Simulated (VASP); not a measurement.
# FeNi2S4 (Fd-3m) in VASP: single point with r2SCAN

Aim: the single point of FeNi2S4 with r2SCAN.

All numbers are computed with VASP 6.6.1; they aren't measurements. Logs are shortened: lines on timing, memory, paths and dates and some standing lists are left out, and cuts for length are marked.

## 1. The cell of the first run

The structure is cubic, space group Fd-3m (No. 227). Conventional cell: a = 9.574 Å, b = 9.574 Å, c = 9.574 Å, α = 90.00°, β = 90.00°, γ = 90.00°. Fe (site symmetry -43m) has 4 S at 2.22 Å within 2.9 Å. Ni (site symmetry -3m) has 6 S at 2.31 Å within 3.1 Å. Within 2.9 Å of S (site symmetry 3m) lie 1 Fe at 2.22 Å and 3 Ni at 2.31 Å.

## 2. Single point, r2SCAN

Input file POSCAR:

```
FeNi2S4
1.0
    0.0000000000      4.7869452900      4.7869452900
    4.7869452900      0.0000000000      4.7869452900
    4.7869452900      4.7869452900      0.0000000000
Fe Ni S
2 4 8
Direct
    0.1250000000      0.1250000000      0.1250000000
    0.8750000000      0.8750000000      0.8750000000
    0.5000000000      0.5000000000      0.5000000000
    0.0000000000      0.5000000000      0.5000000000
    0.5000000000      0.5000000000      0.0000000000
    0.5000000000      0.0000000000      0.5000000000
    0.2590000000      0.2590000000      0.2590000000
    0.2770000000      0.7410000000      0.7410000000
    0.2590000000      0.2590000000      0.7230000000
    0.7410000000      0.2770000000      0.7410000000
    0.7230000000      0.2590000000      0.2590000000
    0.7410000000      0.7410000000      0.7410000000
    0.2590000000      0.7230000000      0.2590000000
    0.7410000000      0.7410000000      0.2770000000
```

Input file INCAR.step1:

```
ALGO = Normal
EDIFF = 1E-4
ENCUT = 520
GGA = PE
ISMEAR = -1
LASPH = True
LCHARG = False
LREAL = False
LWAVE = True
NBANDS = 65
NELM = 60
PREC = Accurate
SIGMA = 0.1
```

Input file INCAR.step2:

```
ALGO = Normal
EDIFF = 1E-6
ENCUT = 520
ISIF = 2
ISMEAR = -1
ISTART = 1
LASPH = True
LCHARG = True
LELF = True
LMIXTAU = True
LREAL = False
LVHAR = True
LWAVE = False
METAGGA = R2SCAN
NBANDS = 65
NELM = 60
PREC = Accurate
SIGMA = 0.1
```

Input file KPOINTS:

```
k-points
0
Gamma
  6 6 6
```

Potentials or basis: VASP PAW PBE potentials, release 64 (Fe, Ni, S).

Launch:

```sh
cat potpaw_PBE.64/Fe/POTCAR potpaw_PBE.64/Ni/POTCAR potpaw_PBE.64/S/POTCAR > POTCAR
cp INCAR.step1 INCAR
mpirun -np 1 vasp_std > vasp.out
cp INCAR.step2 INCAR
mpirun -np 1 vasp_std > vasp.out
```

OUTCAR:

```text
EDIFF = 1E-6
   ENCUT = 520
   ISIF = 2
   ISMEAR = -1
   ISTART = 1
   LASPH = True
   LREAL = False
   METAGGA = R2SCAN
   NELM = 60
   PREC = Accurate

 ion  position               nearest neighbor table
   1  0.125  0.125  0.125-   7 2.22   9 2.22  11 2.22  13 2.22
   2  0.875  0.875  0.875-   8 2.22  10 2.22  12 2.22  14 2.22
   3  0.500  0.500  0.500-   8 2.31   9 2.31  10 2.31  11 2.31  13 2.31  14 2.31
   4  0.000  0.500  0.500-   7 2.31   9 2.31  10 2.31  12 2.31  13 2.31  14 2.31
   5  0.500  0.500  0.000-   7 2.31   8 2.31  10 2.31  11 2.31  12 2.31  13 2.31
   6  0.500  0.000  0.500-   7 2.31   8 2.31   9 2.31  11 2.31  12 2.31  14 2.31
   7  0.259  0.259  0.259-   1 2.22   4 2.31   5 2.31   6 2.31
   8  0.277  0.741  0.741-   2 2.22   3 2.31   5 2.31   6 2.31
   9  0.259  0.259  0.723-   1 2.22   3 2.31   4 2.31   6 2.31
  10  0.741  0.277  0.741-   2 2.22   3 2.31   4 2.31   5 2.31
  11  0.723  0.259  0.259-   1 2.22   3 2.31   5 2.31   6 2.31
  12  0.741  0.741  0.741-   2 2.22   4 2.31   5 2.31   6 2.31
  13  0.259  0.723  0.259-   1 2.22   3 2.31   4 2.31   5 2.31
  14  0.741  0.741  0.277-   2 2.22   3 2.31   4 2.31   6 2.31

  LATTYP: Found a face centered cubic cell.
 ALAT       =     9.5738905800

  Lattice vectors:

 A1 = (   0.0000000000,   4.7869452900,   4.7869452900)
 A2 = (   4.7869452900,   0.0000000000,   4.7869452900)
 A3 = (   4.7869452900,   4.7869452900,   0.0000000000)

Analysis of symmetry for initial positions (statically):
=====================================================================
 Subroutine PRICEL returns:
 Original cell was already a primitive cell.

 Routine SETGRP: Setting up the symmetry group for a
 face centered cubic supercell.

 Subroutine GETGRP returns: Found 48 space group operations
 (whereof 12 operations were pure point group operations)
 out of a pool of 48 trial point group operations.

The static configuration has the point symmetry D_3d.
 The point group associated with its full space group is O_h .

Analysis of symmetry for dynamics (positions and initial velocities):
=====================================================================
 Subroutine PRICEL returns:
 Original cell was already a primitive cell.

 Routine SETGRP: Setting up the symmetry group for a
 face centered cubic supercell.

 Subroutine GETGRP returns: Found 48 space group operations
 (whereof 12 operations were pure point group operations)
 out of a pool of 48 trial point group operations.

The dynamic configuration has the point symmetry D_3d.
 The point group associated with its full space group is O_h .

 Subroutine INISYM returns: Found 48 space group operations
 (whereof 12 operations are pure point group operations),
 and found     1 'primitive' translations

----------------------------------------------------------------------------------------

                                     Primitive cell

  volume of cell :     219.3842

  direct lattice vectors                    reciprocal lattice vectors
     0.000000000  4.786945290  4.786945290    -0.104450745  0.104450745  0.104450745
     4.786945290  0.000000000  4.786945290     0.104450745 -0.104450745  0.104450745
     4.786945290  4.786945290  0.000000000     0.104450745  0.104450745 -0.104450745

  length of vectors
     6.769762951  6.769762951  6.769762951     0.180913997  0.180913997  0.180913997

  position of ions in fractional coordinates (direct lattice)
     0.125000000  0.125000000  0.125000000
     0.875000000  0.875000000  0.875000000
     0.500000000  0.500000000  0.500000000
     0.000000000  0.500000000  0.500000000
     0.500000000  0.500000000  0.000000000
     0.500000000  0.000000000  0.500000000
     0.259000000  0.259000000  0.259000000
     0.277000000  0.741000000  0.741000000
     0.259000000  0.259000000  0.723000000
     0.741000000  0.277000000  0.741000000
     0.723000000  0.259000000  0.259000000
     0.741000000  0.741000000  0.741000000
     0.259000000  0.723000000  0.259000000
     0.741000000  0.741000000  0.277000000

  ion indices of the primitive-cell ions
   primitive index   ion index
                 1           1
                 2           2
                 3           3
                 4           4
                 5           5
                 6           6
                 7           7
                 8           8
                 9           9
                10          10
                11          11
                12          12
                13          13
                14          14

----------------------------------------------------------------------------------------

 KPOINTS: k-points

Automatic generation of k-mesh.
 Grid dimensions read from file:
 generate k-points for:    6    6    6

 Generating k-lattice:

  Cartesian coordinates                     Fractional coordinates (reciprocal lattice)
    -0.017408457  0.017408457  0.017408457     0.166666667  0.000000000  0.000000000
     0.017408457 -0.017408457  0.017408457     0.000000000  0.166666667  0.000000000
     0.017408457  0.017408457 -0.017408457     0.000000000  0.000000000  0.166666667

  Length of vectors
     0.030152333  0.030152333  0.030152333

  Shift w.r.t. Gamma in fractional coordinates (k-lattice)
     0.000000000  0.000000000  0.000000000

 Subroutine IBZKPT returns following result:
 ===========================================

 Found     16 irreducible k-points:

 Following reciprocal coordinates:
            Coordinates               Weight
  0.000000  0.000000  0.000000      1.000000
  0.166667  0.000000  0.000000      8.000000
  0.333333  0.000000  0.000000      8.000000
  0.500000  0.000000  0.000000      4.000000
  0.166667  0.166667  0.000000      6.000000
  0.333333  0.166667  0.000000     24.000000
[... 8 lines left out ...]
 -0.333333  0.333333  0.166667     24.000000
 -0.333333  0.500000  0.166667     12.000000
   k-points           NKPTS =     16   k-points in BZ     NKDIM =     16   number of bands    NBANDS=     65
   number of dos      NEDOS =    301   number of ions     NIONS =     14
   total plane-waves  NPLWV = 125000
   dimension x,y,z NGX =    50 NGY =   50 NGZ =   50
   dimension x,y,z NGXF=   100 NGYF=  100 NGZF=  100
   ions per type =               2   4   8
   NGX,Y,Z   is equivalent  to a cutoff of  12.28, 12.28, 12.28 a.u.
   NGXF,Y,Z  is equivalent  to a cutoff of  24.56, 24.56, 24.56 a.u.
 SYSTEM =  unknown system
   PREC   = accura    normal or accurate (medium, high low for compatibility)
   ISTART =      1    job   : 0-new  1-cont  2-samecut
   ICHARG =      0    charge: 1-file 2-atom 10-const
   ISPIN  =      1    spin polarized calculation?
   LNONCOLLINEAR =      F non collinear calculations
   LSORBIT =      F    spin-orbit coupling
   LASPH  =      T    aspherical Exc in radial PAW
   ENCUT  =  520.0 eV  38.22 Ry    6.18 a.u.  12.59 12.59 12.59*2*pi/ulx,y,z
   NELM   =     60;   NELMIN=  2; NELMDL=  0     # of ELM steps
   EDIFF  = 0.1E-05   stopping-criterion for ELM
   LREAL  =      F    real-space projection
   EDIFFG = 0.1E-04   stopping-criterion for IOM
   NSW    =      0    number of steps for IOM
   IBRION =     -1    ionic relax: 0-MD 1-quasi-New 2-CG
   NFREE  =      0    steps in history (QN), initial steepest desc. (CG)
   ISIF   =      2    stress and relaxation
   ISYM   =      2    0-nonsym 1-usesym 2-fastsym
   POTIM  = 0.5000    time-step for ionic-motion
   TEBEG  =    0.0;   TEEND  =   0.0 temperature during run
   PSTRESS=    0.0 pullay stress
   NELECT =     104.0000    total number of electrons
   NUPDOWN=      -1.0000    fix difference up-down
   EMIN   =  10.00;   EMAX   =-10.00  energy-range for DOS
   EFERMI =   0.00;   METHOD = LEGACY
   ISMEAR =    -1;   SIGMA  =   0.10  broadening in eV -4-tet -1-fermi 0-gaus
   EFERMI_NEDOS =   21; number of points for ismear=-14 and -15
   IALGO  =     38    algorithm
   IMIX   =      4    mixing-type and parameters
     AMIX     =   0.40;   BMIX     =  1.00
     AMIX_MAG =   1.60;   BMIX_MAG =  1.00
  volume/ion in A,a.u.               =      15.67       105.75
  Fermi-wavevector in a.u.,A,eV,Ry     =   1.276490  2.412217 22.169703  1.629427
  Thomas-Fermi vector in A             =   2.409143
   LORBIT       =      0    0 simple, 1 ext, 2 COOP (PROOUT), +10 PAW based schemes
   METAGGA = R2SCAN    functional components
   LHFCALC =     F    Hartree Fock is set to
   AEXX    =    0.0000 exact exchange contribution
   IVDW    =     0    specifies the selected vdW correction
   LEPSILON=     F    determine dielectric tensor
   LRPA    =     F    only Hartree local field effects (RPA)
 non-spin polarized calculation
  energy-cutoff  :      520.00
  volume of cell :      219.38
 maximum number of plane-waves:      5961
   NGX = 25   NGY = 25   NGZ = 25

 number of electron     103.9999939 magnetization

 Free energy of the ion-electron system (eV)
  ---------------------------------------------------
  ext. energy  EPLUGINS =         0.00000000
  ---------------------------------------------------
  free energy    TOTEN  =      -145.68631229 eV

  energy without entropy =     -145.39549587  energy(sigma->0) =     -145.54090408

 E-fermi :   6.1607     XC(G=0): -11.5297

 val. band max:        6.1437279443   @ k =   0.5000   0.3333   0.0000
 cond. band min:       6.2122280695   @ k =   0.3333   0.3333   0.0000
 fundamental gap:      0.0685001252
 Fermi energy:         6.1606794452

 k-point     1 :       0.0000    0.0000    0.0000
  band No.  band energies     occupation
      1      -9.6861      2.00000
      2      -7.9143      2.00000
      3      -7.5767      2.00000
      4      -7.5767      2.00000
      5      -7.5767      2.00000
      6      -7.2867      2.00000
[... 1061 lines left out ...]
     63      12.7364      0.00000
     64      12.7364      0.00000
 [bands above 64 left out]

------------------------ aborting loop because EDIFF is reached ----------------------------------------

  FORCE on cell =-STRESS in cart. coord.  units (eV):
  Direction    XX          YY          ZZ          XY          YZ          ZX
  --------------------------------------------------------------------------------------
  -------------------------------------------------------------------------------------
  Total      -10.7323257    -10.7323257    -10.7323257     -0.0000000     -0.0000000      0.0000000
  in kB      -78.3788770    -78.3788770    -78.3788770     -0.0000000     -0.0000000      0.0000000
  external PRESSURE =     -78.3788770 kB  Pullay stress =       0.0000000 kB

 VOLUME and BASIS-vectors are now :
 -----------------------------------------------------------------------------
  energy-cutoff  :      520.00
  volume of cell :      219.38
      direct lattice vectors                 reciprocal lattice vectors
     0.000000000  4.786945290  4.786945290    -0.104450745  0.104450745  0.104450745
     4.786945290  0.000000000  4.786945290     0.104450745 -0.104450745  0.104450745
     4.786945290  4.786945290  0.000000000     0.104450745  0.104450745 -0.104450745

 POSITION                                       TOTAL-FORCE (eV/Angst)
 -----------------------------------------------------------------------------------
      1.19674      1.19674      1.19674         0.000000      0.000000     -0.000000
      8.37715      8.37715      8.37715        -0.000000      0.000000     -0.000000
      4.78695      4.78695      4.78695         0.000000      0.000000     -0.000000
      4.78695      2.39347      2.39347        -0.000000      0.000000     -0.000000
      2.39347      2.39347      4.78695         0.000000      0.000000     -0.000000
      2.39347      4.78695      2.39347        -0.000000      0.000000     -0.000000
      2.47964      2.47964      2.47964        -0.560727     -0.560727     -0.560727
      7.09425      4.87311      4.87311         0.560727     -0.560727     -0.560727
      4.70078      4.70078      2.47964         0.560727      0.560727     -0.560727
      4.87311      7.09425      4.87311        -0.560727      0.560727     -0.560727
      2.47964      4.70078      4.70078        -0.560727      0.560727      0.560727
      7.09425      7.09425      7.09425         0.560727      0.560727      0.560727
      4.70078      2.47964      4.70078         0.560727     -0.560727      0.560727
      4.87311      4.87311      7.09425        -0.560727     -0.560727      0.560727
 -----------------------------------------------------------------------------------
    total drift:                               -0.000000      0.000000     -0.000000

  FREE ENERGIE OF THE ION-ELECTRON SYSTEM (eV)
  ---------------------------------------------------
  free  energy   TOTEN  =      -145.6863122891 eV

  energy  without entropy=     -145.3954958723  energy(sigma->0) =     -145.54090408
```

Run time: 14 min. Hardware: 1 thread of Intel Xeon Platinum 8559C (Emerald Rapids), shared host; peak memory 0.47 GiB.

Results:

* Free energy: -145.6863 eV
* Pressure: -7.8 GPa
* Largest force: 0.971 eV/Å
* Band gap on the k mesh: zero (bands 52 and 53 overlap by 1.44 eV)

Forces on the atoms (eV/Å):
```
Fe   0.000  0.000  0.000
Fe   0.000  0.000  0.000
Ni   0.000  0.000  0.000
Ni   0.000  0.000  0.000
Ni   0.000  0.000  0.000
Ni   0.000  0.000  0.000
S   -0.561 -0.561 -0.561
S    0.561 -0.561 -0.561
S    0.561  0.561 -0.561
S   -0.561  0.561 -0.561
S   -0.561  0.561  0.561
S    0.561  0.561  0.561
S    0.561 -0.561  0.561
S   -0.561 -0.561  0.561
```

Levels at points of the mesh, in eV from the Fermi level:
```
           k point  band 49  band 50  band 51  band 52  band 53  band 54
(0.00, 0.00, 0.00)    -0.98    -0.78    -0.78     1.18     1.18     1.18
(0.50, 0.00, 0.00)    -0.10    -0.10    -0.08     0.07     0.09     0.09
(0.50, 0.50, 0.00)    -0.73    -0.73    -0.37    -0.37    -0.26    -0.26
```

Caveat: the cell stands under tension; the PAW data sets were made with another functional, which shifts forces and pressure a little; the run has no spin polarisation. With open d or f shells a metallic result of r2SCAN can be an artefact of self-interaction; +U or a hybrid may open a gap.
